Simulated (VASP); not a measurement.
# MgO: relaxation of the cell

MgO, Fm-3m (no. 225), 2 atoms in the cell. LDA; PAW potentials Mg, O (LDA set).

## Input

INCAR.step1:
```
SYSTEM = MgO
PREC = Accurate ; ENCUT = 720
EDIFF = 1E-8 ; ISMEAR = 0
SIGMA = 0.02 ; LREAL = .FALSE.
LASPH = .TRUE. ; ALGO = Normal
NELM = 120 ; LWAVE = .FALSE.
LCHARG = .FALSE. ; GGA = CA
IBRION = 2 ; ISIF = 3
NSW = 60 ; EDIFFG = -0.005
KPAR = 8
```

INCAR.step2, as INCAR.step1 but for:
```
- IBRION = 2
- EDIFFG = -0.005
+ IBRION = 1
+ EDIFFG = -0.001
```

KPOINTS:
```
k-points
0
Gamma
  12 12 12
```

POSCAR.step1:
```
MgO
1.0
    0.0000000000      2.0970013927      2.0970013927
    2.0970013927      0.0000000000      2.0970013927
    2.0970013927      2.0970013927      0.0000000000
Mg O
1 1
Direct
    0.0000000000      0.0000000000      0.0000000000
    0.5000000000      0.5000000000      0.5000000000
```

Commands (each step's output is kept before the next begins):
```
cat potpaw_LDA.64/Mg/POTCAR potpaw_LDA.64/O/POTCAR > POTCAR
cp INCAR.step1 INCAR
cp POSCAR.step1 POSCAR
mpirun -np 8 vasp_std > vasp.out
cp CONTCAR POSCAR
cp INCAR.step2 INCAR
mpirun -np 8 vasp_std > vasp.out
```

## Result

- Volume (A^3): 17.789
- Pressure left (GPa): 0.00
- Ionic steps: 6
- SCF steps in all: 48

Ionic steps (each pass sets up its plane waves anew for its first cell):

| Pass | Step | Energy (eV) | Volume (A^3/atom) | Pressure (GPa) | SCF steps |
|---|---|---|---|---|---|
| 1 | 1 | -13.44239 | 9.2214 | -6.03 | 13 |
| 1 | 2 | -13.45277 | 8.7658 | 2.76 | 7 |
| 1 | 3 | -13.45500 | 8.8964 | 0.00 | 7 |
| 2 | 4 | -13.45363 | 8.8964 | -0.04 | 13 |
| 2 | 5 | -13.45363 | 8.8934 | 0.02 | 5 |
| 2 | 6 | -13.45363 | 8.8944 | -0.00 | 3 |

The volume after each pass is 8.8964, 8.8944 A^3/atom.

VASP 6.6.1 took 7.2 s on 8 cores (AMD EPYC 9R45 (Zen 5)), a shared host.
